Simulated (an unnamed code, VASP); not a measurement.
# BaSnF6 in two plane-wave programs

Wanted: the spread between two codes on one cell, functional and k mesh. The cell is taken from a series of runs on this material, whose earlier steps may have relaxed, scaled, displaced or heated it; both programs get it as it stands.

Calculated with the unnamed code; plane waves, with VASP 6.6.1 beside it; LDA.

## 1. Starting point

The structure is trigonal, space group R-3 (No. 148). The conventional cell has a = 7.403 Å, b = 7.403 Å, c = 7.406 Å, α = 90.00°, β = 90.00°, γ = 120.00°. Nearest to Ba lie 12 F at 2.80 to 2.93 Å. Nearest to Sn lie 6 F at 1.98 Å. Nearest to F lie 1 Sn at 1.98 Å and 2 Ba at 2.80 to 2.93 Å. Farther neighbours and most contacts between anions are not listed.

## 2. The unnamed code: G0W0 gap, LDA

The unnamed code runs on its default PAW (the set named soft_2) files.

Quasiparticle shifts depend on high empty states and on the cores, so they are the hardest test of two PAW sets.

Input file input.yaml:

```yaml
crystal:
  lattice:
    - [3.701286472, 2.136938741, 2.4687373207]
    - [-3.701286472, 2.136938741, 2.4687373207]
    - [0.0, -4.273877482, 2.4687373207]
  atoms:
    - { symbol: Ba, position: [0.0, 0.0, 0.0] }
    - { symbol: Sn, position: [0.5, 0.5, 0.5] }
    - { symbol: F, position: [0.27023798, 0.16388079, 0.56937845] }
    - { symbol: F, position: [0.56937845, 0.27023798, 0.16388079] }
    - { symbol: F, position: [0.83611921, 0.43062155, 0.72976202] }
    - { symbol: F, position: [0.43062155, 0.72976202, 0.83611921] }
    - { symbol: F, position: [0.72976202, 0.83611921, 0.43062155] }
    - { symbol: F, position: [0.16388079, 0.56937845, 0.27023798] }
kpoints:
  mp_grid: { grid: [2, 2, 2] }
hamiltonian:
  xc: lda
scf:
  occupations: { method: fixed }
gw:
  n_empty_bands: 123
  ecut_chi: 60.0
  qp_bands: [v1, c1]
  qp_kpoints: band_edges
  screening: { model: contour_deformation }
```

Run with:

```
$ dft run input.yaml --threads 16 --pin off --max-ram 36864MiB --backend cpu --events-out ev --progress --plain --runs-dir out
```

Numbers of over 12 decimals in the logs are rounded to 6 here.

Log:

```text
Engine: dft, aarch64-unknown-linux-gnu
Pseudopotentials: kind: paw
Pseudopotential: Ba, paw, valence charge 10, recommended cutoff 420 eV (normal), Ba.paw
Pseudopotential: Sn, paw, valence charge 14, recommended cutoff 420 eV (normal), Sn.paw
Pseudopotential: F, paw, valence charge 7, recommended cutoff 420 eV (normal), F.paw
Functional definition: SPW92
  exchange = slater_x
  correlation = pw_c
Crystal: 8 atoms, lattice volume = 117.158 Å³
Basis set: ecut = 420 eV, 2271 PW (Γ)
Bands: 41, of which v1, the nominal top of the filled ones, is band 33 counted from 1 (32 counted from 0)
Symmetry: 6 space group operations
Space group: R-3 (ITA 148), of the structure as read, at distance tolerance 4.9e-5 Å
k-points: 4 of 8
Non-local potential: Ba, projectors of the file, l = 0: 3, l = 1: 2, l = 2: 2, l = 3: 2
Non-local potential: Sn, projectors of the file, l = 0: 2, l = 1: 2, l = 2: 2, l = 3: 2
Non-local potential: F, projectors of the file, l = 0: 2, l = 1: 2, l = 2: 1
PAW form: soft (Blöchl's): semilocal exchange-correlation on the pseudo side does not see the compensation charge
PAW frozen core: Ba, regenerated for the run's functional, and the local potential with it (the file was generated under x = pbe(κ = 0.804, μ = 0.219515), c = pbe(β = 0.066725))
PAW frozen core: Sn, regenerated for the run's functional, and the local potential with it (the file was generated under x = pbe(κ = 0.804, μ = 0.219515), c = pbe(β = 0.066725))
PAW frozen core: F, regenerated for the run's functional, and the local potential with it (the file was generated under x = pbe(κ = 0.804, μ = 0.219515), c = pbe(β = 0.066725))
PAW one-centre angular grid: Ba, 194 points (default); XC on 64 Gauss nodes
PAW one-centre angular grid: Sn, 590 points (default); XC on 64 Gauss nodes
PAW one-centre angular grid: F, 110 points (default); XC on 64 Gauss nodes
Initial density: superposition of atomic densities (neutral atoms: chi_scale 0, normalization atom), corrected by the library's trained network
Initial wavefunctions: pseudopotential atomic-orbital guess
Functional: x = slater, c = lda
SCF iter   1: F=—  HF=-16429.705103 eV  |F-HF|=—  |Δ(HF+E_count)|=         —  Δρ=1.94e-2  dr2=3.13e-1  ethr=1.77e-3  ⟨swp⟩=5.0  Hψ=689  notcnv=0  defer=20
preconditioner: auto → Resta (q_TF=auto, 2.479 Å⁻¹)  ε∞=3.4  [insulator: Δε(μ)=5.005 eV  Ē_g=18.083 eV  n_scr=24 (ndim 8)  ℏωp=27.9 eV  f_vac=0.055  ε∞_Penn≈3.4]
SCF iter   2: F=—  HF=-16429.614441 eV  |F-HF|=—  |Δ(HF+E_count)|=   9.07e-2  Δρ=4.91e-3  dr2=8.39e-3  ethr=4.75e-4  ⟨swp⟩=2.2  Hψ=303  notcnv=0  defer=23
SCF iter   3: F=—  HF=-16429.611710 eV  |F-HF|=—  |Δ(HF+E_count)|=   2.73e-3  Δρ=1.95e-3  dr2=2.52e-3  ethr=1.27e-5  ⟨swp⟩=2.2  Hψ=283  notcnv=0  defer=23
SCF iter   4: F=—  HF=-16429.611186 eV  |F-HF|=—  |Δ(HF+E_count)|=   5.24e-4  Δρ=6.62e-4  dr2=2.92e-4  ethr=3.82e-6  ⟨swp⟩=1.5  Hψ=157  notcnv=0  defer=22
SCF iter   5: F=—  HF=-16429.611123 eV  |F-HF|=—  |Δ(HF+E_count)|=   6.22e-5  Δρ=1.12e-4  dr2=9.98e-6  ethr=4.42e-7  ⟨swp⟩=2.0  Hψ=175  notcnv=0  defer=20
SCF iter   6: F=—  HF=-16429.611125 eV  |F-HF|=—  |Δ(HF+E_count)|=   1.91e-6  Δρ=1.08e-5  dr2=1.98e-7  ethr=1.51e-8  ⟨swp⟩=2.8  Hψ=289  notcnv=0  defer=17
SCF iter   7: F=-16429.611125 eV  HF=-16429.611125 eV  |F-HF|=2.30e-9  |Δ(HF+E_count)|=   1.48e-8  Δρ=2.36e-6  dr2=5.75e-9  ethr=1.52e-10  ⟨swp⟩=15.0  Hψ=870  notcnv=0
SCF 1 converged in 7 iterations: F = -16429.611125 eV  dr2 = 5.75e-9
  greatest PAW one-centre occupation: 0.998 electrons in one spin orbital (limit 2), on the Sn atom at site 1 (counted from 0), in its partial waves of l = 2
NSCF: frozen V_eff on 4 k-points
G₀W₀ screening: q 1/4
[... further progress lines ...]
NSCF: frozen V_eff on 1 k-points
NSCF: frozen V_eff on 1 k-points
SCF converged after 7 iterations
Free energy (F): -16429.611125 eV
Harris-Foulkes:  -16429.611125 eV  (|F-HF|=2.30e-9)
Internal energy: -16429.611125 eV  (E = F + TS)
E sigma→0 (E₀):  -16429.611125 eV
Fermi energy:    2.921739 eV
--- Per-component energies (eV) ---
  E_band       = -366.690979
  E_kinetic    = 1587.116307
  E_local      = -5039.369246  (includes V_loc(G=0)·N_el)
  E_nonlocal   = 489.258405
  E_hartree    = 2123.626401
  E_xc         = -1009.059902
  E_vxc        = -835.151869  (∫ρ·V_xc dr)
  E_paw        = -10190.277187  (= ΣΔE_a)
  E_vpaw       = -815.811709  (= ΣTr[D̂ρ^β])
  E_aug_tail   = 0.012061  (compensation charges beyond the density's cutoff)
  E_ewald      = -4392.304888
  E_core_change = 1.386924  (= ΣΔE_core)
  E_smearing   = -0.000000  (= −TS)
  E_closure    = -0.000000  (closes the sum)
  Σ components = -16429.611125   (vs F -16429.611125, Δ=0.00e0)
--- Band table (eV) ---
  k-point 0: bands = [... 29 lower, 2.3305, 2.8325, 2.8325, 2.9055, 8.1255, 12.6856, 12.6856, 13.2653, ... 4 higher]
  k-point 1: bands = [... 29 lower, 2.4826, 2.7056, 2.7758, 2.9217, 9.2760, 11.6690, 12.1962, 12.3507, ... 4 higher]
  k-point 2: bands = [... 29 lower, 2.4141, 2.6554, 2.7254, 2.8718, 9.2552, 11.9587, 12.5522, 12.9057, ... 4 higher]
  k-point 3: bands = [... 29 lower, 2.4402, 2.7230, 2.8525, 2.8525, 9.5504, 11.7899, 11.8978, 11.8978, ... 4 higher]
--- G₀W₀: contour deformation, 5 samples at zero and on the imaginary axis and 1 off it, 8 q-points, 123 empty bands' worth ---
  eigenvalues of the whole cell's RPA ε∞ on this k-mesh (on a slab, of 1 + 4πα/V) = 2.4373, 2.4373, 2.5157; static W/v taken at q = 0 is 0.406172
  gw.qp_kpoints: band_edges: 4 of 4 stored k-points solved, in 1 pass; an edge of the gap read off the rows below is read off those points alone
    ik  band        ε_KS         Σx   Σc(E_QP)       V_xc       Z   E_QP_lin       E_QP  E_QP is
     0    33      2.9055   -32.0443     6.1231   -24.0619  0.7787     0.9965     1.0462  root
     0    34      8.1255   -12.9461    -3.1409   -18.2543  0.8553    10.3236    10.2928  root
     1    33      2.9217   -32.1709     6.0779   -24.2629  0.7797     1.0443     1.0915  root
     1    34      9.2760   -16.0012    -3.0592   -21.6179  0.8418    11.8828    11.8335  root
     2    33      2.8718   -32.1221     6.0924   -24.1929  0.7789     0.9867     1.0350  root
     2    34      9.2552   -15.3356    -3.1265   -21.0047  0.8437    11.8460    11.7978  root
     3    33      2.8525   -32.1243     6.0067   -24.3187  0.7806     1.0084     1.0535  root
     3    34      9.5504   -16.1515    -3.2189   -22.0874  0.8408    12.3258    12.2673  root
```

It took 2 s on 16 threads of Arm Neoverse V2, shared host; peak memory 0.55 GiB.

## 3. VASP: G0W0 gap, LDA

The same cell, functional (in two slightly different forms) and mesh now go to VASP, with its own data sets.

Lines of VASP's logs that name or quote its potential files are left out.

The run reads the wave functions of an earlier VASP run, which isn't shown here.

Input file INCAR:

```
SYSTEM = BaSnF6
PREC = Accurate
ENCUT = 520
ISMEAR = 0
SIGMA = 0.01
LREAL = .FALSE.
GGA = CA
NBANDS = 156
ALGO = EVGW0
NELMGW = 1
ENCUTGW = 60
NOMEGA = 64
PRECFOCK = Fast
NBANDSGW = 41
LWAVE = .FALSE.
LCHARG = .FALSE.
```

Input file POSCAR:

```
BaSnF6
1.0
    3.7012864720      2.1369387410      2.4687373207
   -3.7012864720      2.1369387410      2.4687373207
    0.0000000000     -4.2738774820      2.4687373207
Ba Sn F
1 1 6
Direct
    0.0000000000      0.0000000000      0.0000000000
    0.5000000000      0.5000000000      0.5000000000
    0.2702379800      0.1638807900      0.5693784500
    0.5693784500      0.2702379800      0.1638807900
    0.8361192100      0.4306215500      0.7297620200
    0.4306215500      0.7297620200      0.8361192100
    0.7297620200      0.8361192100      0.4306215500
    0.1638807900      0.5693784500      0.2702379800
```

Input file KPOINTS:

```
Automatic mesh
0
Gamma
2 2 2
0 0 0
```

Potentials, in the order of the species: Ba_sv_GW, Sn_d_GW and F_GW (LDA family, release 64).

Run with:

```
$ export OMP_NUM_THREADS=3
$ mpirun -np 1 vasp_std
```

Log:

```text
[banner, memory and clock lines left out]
running    1 mpi-ranks, on    1 nodes
 distrk:  each k-point on    1 cores,    1 groups
 distr:  one band on    1 cores,    1 groups
 Offloading initialized ...    1 GPUs detected
 POSCAR found type information on POSCAR BaSnF
 POSCAR found :  3 types and       8 ions
|                                                                             |
|           W    W    AA    RRRRR   N    N  II  N    N   GGGG   !!!           |
|           W    W   A  A   R    R  NN   N  II  NN   N  G    G  !!!           |
|           W    W  A    A  R    R  N N  N  II  N N  N  G       !!!           |
|           W WW W  AAAAAA  RRRRR   N  N N  II  N  N N  G  GGG   !            |
|           WW  WW  A    A  R   R   N   NN  II  N   NN  G    G                |
|           W    W  A    A  R    R  N    N  II  N    N   GGGG   !!!           |
|                                                                             |
|     The default for ENCUTGWSOFT is different in this version of VASP.       |
|     please manually set ENCUTGWSOFT =60 in the INCAR file.                  |
|                                                                             |

 LDA part: xc-table for (Slater(with rela. corr.)+CA(PZ))
 , standard interpolation
 found WAVECAR, reading the header
 POSCAR, INCAR and KPOINTS ok, starting setup
 FFT: planning ... GRIDC
 FFT: planning ... GRID_SOFT
 FFT: planning ... GRID
 reading WAVECAR
 the WAVECAR file was read successfully
 initial charge from wavefunction

 The Fermi energy was updated, please check that it is located mid-gap
 values below the HOMO (VB) or above the LUMO (CB) will cause erroneous energies
 E-fermi :   2.1731

 calculate exact exchange contribution
 the WAVEDER file was read successfully
energies w=
    0.000    0.000    0.600    0.000    1.199    0.000    1.796    0.000
    2.388    0.000    2.975    0.000    3.556    0.000    4.131    0.000
    4.698    0.000    5.258    0.000    5.810    0.000    6.355    0.000
    6.892    0.000    7.421    0.000    7.944    0.000    8.461    0.000
    8.973    0.000    9.480    0.000    9.983    0.000   10.483    0.000
   10.982    0.000   11.480    0.000   11.978    0.000   12.477    0.000
   12.979    0.000   13.485    0.000   13.997    0.000   14.515    0.000
   15.042    0.000   15.579    0.000   16.128    0.000   16.691    0.000
   17.270    0.000   17.868    0.000   18.488    0.000   19.132    0.000
   19.804    0.000   20.508    0.000   21.249    0.000   22.031    0.000
   22.861    0.000   23.746    0.000   24.693    0.000   25.712    0.000
   26.816    0.000   28.016    0.000   29.331    0.000   30.779    0.000
   32.388    0.000   34.187    0.000   36.216    0.000   38.525    0.000
   41.182    0.000   44.273    0.000   47.918    0.000   52.282    0.000
   57.603    0.000   64.231    0.000   72.712    0.000   83.940    0.000
   99.487    0.000  122.397    0.000  159.449    0.000  229.388    0.000
 responsefunction array rank=     130
 LDA part: xc-table for (Slater(with rela. corr.)+CA(PZ))
 , standard interpolation

 allocating  64 responsefunctions rank=   130
 shmem allocating  64 responsefunctions rank=   130
 response function shared by NCSHMEM nodes    1
 Doing            64  frequencies on each core in blocks of            64
NQ=   1    0.0000    0.0000    0.0000,
|.........|.........|.........|.........|.........|.........|.........|.........
 performed        116000 updates of chi_q(r,r)
 total number of BLAS operations         15.46 Gflops
NQ=   2    0.5000    0.0000    0.0000,
|.........|.........|.........|.........|.........|.........|.........|.........
 performed        283000 updates of chi_q(r,r)
 total number of BLAS operations         35.38 Gflops
NQ=   3    0.5000    0.5000    0.0000,
|.........|.........|.........|.........|.........|.........|.........|.........
 performed        450000 updates of chi_q(r,r)
 total number of BLAS operations         55.95 Gflops
NQ=   4    0.5000    0.5000    0.5000,
|.........|.........|.........|.........|.........|.........|.........|.........
 performed        566000 updates of chi_q(r,r)
 total number of BLAS operations         71.65 Gflops
 resolving degeneracies of screened two electron integrals

 calculate QP shifts <psi_nk| G(iteration)W_0 |psi_nk>: iteration 1
 entering main loop
```

Parts of OUTCAR (step 3):

```text
ion  position               nearest neighbor table
   1  0.000  0.000  0.000-
   2  0.500  0.500  0.500-   5 1.98   8 1.98   6 1.98   4 1.98   7 1.98   3 1.98
   3  0.270  0.164  0.569-   2 1.98
   4  0.569  0.270  0.164-   2 1.98
   5  0.836  0.431  0.730-   2 1.98
   6  0.431  0.730  0.836-   2 1.98
   7  0.730  0.836  0.431-   2 1.98
   8  0.164  0.569  0.270-   2 1.98

  LATTYP: Found a trigonal (rhomboedric) cell.
 ALAT       =     4.9356552442
 COS(alpha) =    -0.1247234816

 Subroutine GETGRP returns: Found  6 space group operations
 (whereof  6 operations were pure point group operations)

The static configuration has the point symmetry S_6 .

 Found      4 irreducible k-points:

   k-points           NKPTS =      4   k-points in BZ     NKDIM =      8   number of bands    NBANDS=    156

   dimension x,y,z NGX =    40 NGY =   40 NGZ =   40
   dimension x,y,z NGXF=    80 NGYF=   80 NGZF=   80

   ENCUT  =  520.0 eV  38.22 Ry    6.18 a.u.   9.18  9.18  9.18*2*pi/ulx,y,z

   NELECT =      66.0000    total number of electrons

  energy-cutoff  :      520.00
  volume of cell :      117.16
      direct lattice vectors                 reciprocal lattice vectors
     3.701286472  2.136938741  2.468737321     0.135088166  0.077993189  0.135021791
    -3.701286472  2.136938741  2.468737321    -0.135088166  0.077993189  0.135021791
     0.000000000 -4.273877482  2.468737321     0.000000000 -0.155986378  0.135021791

 k-points in reciprocal lattice and weights: Automatic mesh
   0.00000000  0.00000000  0.00000000       0.125
   0.50000000  0.00000000  0.00000000       0.375
   0.50000000  0.50000000  0.00000000       0.375
   0.50000000  0.50000000  0.50000000       0.125

 E-fermi :   2.1731

 QP shifts <psi_nk| G(iteration)W_0 |psi_nk>: iteration 1
 for sc-GW calculations column KS-energies equals QP-energies in previous step
 and V_xc(KS)=  KS-energies - (<T + V_ion + V_H > + <T+V_H+V_ion>^1  + <V_x>^1)
 k-point   1 :       0.0000    0.0000    0.0000
  band No.  KS-energies  QP-energies   sigma(KS)   V_xc(KS)     V^pw_x(r,r')   Z            occupation Imag(sigma)
    ...
     30      -1.0208      -2.8492     -24.6365     -22.2841     -29.7888       0.7772       2.0000       0.0938
     31      -0.5169      -2.3866     -25.2230     -22.8164     -30.5291       0.7769       2.0000       0.0938
     32      -0.5169      -2.3866     -25.2230     -22.8164     -30.5291       0.7769       2.0000       0.0938
     33      -0.4414      -2.4196     -25.2162     -22.6671     -30.6173       0.7760       2.0000       0.0952
     34       4.7725       6.8662     -13.0190     -15.4764     -10.2331       0.8520       0.0000      -0.0401
     35       9.3309      11.4984      -9.7615     -12.3376      -6.5728       0.8414       0.0000      -0.0587
     36       9.3309      11.4984      -9.7615     -12.3376      -6.5728       0.8414       0.0000      -0.0587
     37       9.9167      12.2771      -9.7182     -12.4975      -6.3723       0.8493       0.0000      -0.0548
    ...

 k-point   2 :       0.5000    0.0000    0.0000
  band No.  KS-energies  QP-energies   sigma(KS)   V_xc(KS)     V^pw_x(r,r')   Z            occupation Imag(sigma)
    ...
     30      -0.8663      -2.7726     -24.6463     -22.1918     -29.8614       0.7767       2.0000       0.0943
     31      -0.6440      -2.5790     -25.0580     -22.5634     -30.3885       0.7757       2.0000       0.0951
     32      -0.5740      -2.4778     -25.1630     -22.7068     -30.5087       0.7751       2.0000       0.0955
     33      -0.4263      -2.3713     -25.3037     -22.8033     -30.6756       0.7779       2.0000       0.0940
     34       5.9290       8.4178     -15.3653     -18.3358     -12.7886       0.8378       0.0000      -0.0408
     35       8.3074      10.2966      -9.7238     -12.0454      -6.5259       0.8568       0.0000      -0.0504
     36       8.8336      10.9975      -9.3887     -11.9210      -6.0635       0.8545       0.0000      -0.0502
     37       8.9910      11.1302      -8.9923     -11.4950      -5.6880       0.8548       0.0000      -0.0567
    ...

 k-point   3 :       0.5000    0.5000    0.0000
  band No.  KS-energies  QP-energies   sigma(KS)   V_xc(KS)     V^pw_x(r,r')   Z            occupation Imag(sigma)
    ...
     30      -0.9368      -2.7096     -24.7785     -22.5121     -29.8148       0.7822       2.0000       0.0899
     31      -0.6940      -2.6655     -24.9641     -22.4142     -30.3490       0.7731       2.0000       0.0976
     32      -0.6236      -2.5669     -25.0909     -22.5851     -30.4364       0.7755       2.0000       0.0952
     33      -0.4768      -2.4285     -25.2471     -22.7351     -30.6264       0.7769       2.0000       0.0951
     34       5.9086       8.3934     -14.8344     -17.7855     -12.1855       0.8420       0.0000      -0.0404
     35       8.5990      10.6101      -8.2306     -10.5795      -4.9481       0.8562       0.0000      -0.0535
     36       9.1940      11.3624      -8.6732     -11.2152      -5.3510       0.8531       0.0000      -0.0576
     37       9.5367      11.7360     -10.7689     -13.3640      -7.5002       0.8475       0.0000      -0.0551
    ...

 k-point   4 :       0.5000    0.5000    0.5000
  band No.  KS-energies  QP-energies   sigma(KS)   V_xc(KS)     V^pw_x(r,r')   Z            occupation Imag(sigma)
    ...
     30      -0.9092      -2.9278     -24.6797     -22.0672     -30.0789       0.7727       2.0000       0.1001
     31      -0.6249      -2.6075     -24.9400     -22.3745     -30.3266       0.7728       2.0000       0.0971
     32      -0.4948      -2.4031     -25.2542     -22.7998     -30.5697       0.7775       2.0000       0.0934
     33      -0.4948      -2.4031     -25.2542     -22.7998     -30.5697       0.7775       2.0000       0.0934
     34       6.2096       8.8510     -15.3372     -18.5049     -12.6444       0.8338       0.0000      -0.0403
     35       8.4220      10.6204      -9.8935     -12.4664      -6.6469       0.8544       0.0000      -0.0486
     36       8.5376      10.5780      -9.4899     -11.8822      -6.3440       0.8529       0.0000      -0.0516
     37       8.5376      10.5780      -9.4899     -11.8822      -6.3440       0.8529       0.0000      -0.0516
    ...
```

## 4. Differences

Known differences besides the potentials themselves: the two LDA forms differ slightly; fixed occupations in the unnamed code, narrow Gaussian smearing in VASP; the cutoff is 420 eV in the unnamed code and 520 eV in VASP; VASP's log shows a relativistic correction to its local exchange, the unnamed code's none; the unnamed code integrates over frequency by contour deformation, VASP on a grid of NOMEGA points; the unnamed code's G0W0 levels solve the quasiparticle equation, VASP's are linearised. Total energies have different zeros and are not compared.

The two programs side by side:

```tsv
quantity	unnamed code	VASP	difference
G0W0 gap on the mesh (eV)	9.20	9.24	-0.04
Kohn-Sham gap under it (eV)	5.20	5.20	0.00
```

## 5. Results

- difference in G0W0 gap on the mesh (G0W0 gap, LDA): -0.036 eV

The difference in G0W0 gap on the mesh is -0.036 eV (G0W0 gap, LDA). Such differences can come from data sets, numerical settings and the points named under the comparisons, not from the functional's error against experiment.

[Lines on the potential files, build, host, timing and source positions are cut from VASP's logs without a mark.]

[Logs are printed without paths, hosts, clocks, repeated set-up lines and the standing remarks that a program may print on its own settings, such as how far it seeks lower states.]

[Hosts, paths, dates, database ids (printed as entryN), source tags and the programs' standing remarks are cut or masked in the printed files.]

[VASP runs that did not converge can be left out without a line of their own.]
